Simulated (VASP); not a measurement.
A run of VASP 6.6.1 is set up as follows.

Contents of INCAR:

```
SYSTEM = PmSe
  PREC = Accurate
  ENCUT = 600
  EDIFF = 1E-6
  ISMEAR = 0
  SIGMA = 0.05
  LREAL = .False.
  LASPH = .True.
  NELM = 120
  ALGO = Normal
  ISIF = 3
  LWAVE = .False.
  LCHARG = .False.
  ISPIN = 2
  MAGMOM = 4 0
  LORBIT = 11
  LMAXMIX = 6
  METAGGA = LAK
  LMIXTAU = .True.
  IBRION = 2
  NSW = 60
  EDIFFG = -0.01
```

KPOINTS

```
regular mesh
0
Gamma
  8 8 8
  0 0 0
```

File POSCAR:

```
PmSe
1.0
    0.0000000000      2.9605394209      2.9605394209
    2.9605394209      0.0000000000      2.9605394209
    2.9605394209      2.9605394209      0.0000000000
Pm Se
1 1
Direct
    0.0000000000      0.0000000000      0.0000000000
    0.5000000000      0.5000000000      0.5000000000
```

Potentials or basis: VASP PAW PBE potentials, release 64 (Pm, Se).

Run with:

```bash
$ cat potpaw_PBE.64/Pm/POTCAR potpaw_PBE.64/Se/POTCAR > POTCAR
$ mpirun -np 1 vasp_std > vasp.out
```

Q: Estimate the net moment.

A: 4.89 μB per cell.

Q: Predict the relaxed cell.

A: a = 4.351 Å, b = 4.351 Å, c = 4.351 Å, α = 60.00°, β = 60.00°, γ = 60.00°.

Q: Estimate the band gap on the k mesh.

A: None (metal or under the smearing width).

Q: Predict the space group after relaxing (to 0.05 Å).

A: Fm-3m (No. 225).

Final structure:
```
Pm Se
1.0
     0.00000    3.07695    3.07695
     3.07695    0.00000    3.07695
     3.07695    3.07695    0.00000
Pm Se
1 1
Direct
  0.00000 0.00000 0.00000
  0.50000 0.50000 0.50000
```

Caveat: the magnetic or orbital state may not be the lowest; spin-orbit coupling is left out, which moves the levels of the heavy elements; without U or exact exchange the f levels are misplaced, which can close gaps and shift moments and volumes. The state reached can hang on the start; a lower one may exist.

The LAK cell relaxation behind this (2 atoms in its input) took 17 min on one MPI rank of Intel Xeon Platinum 8559C (Emerald Rapids). The host was shared with other jobs, which can slow a run.
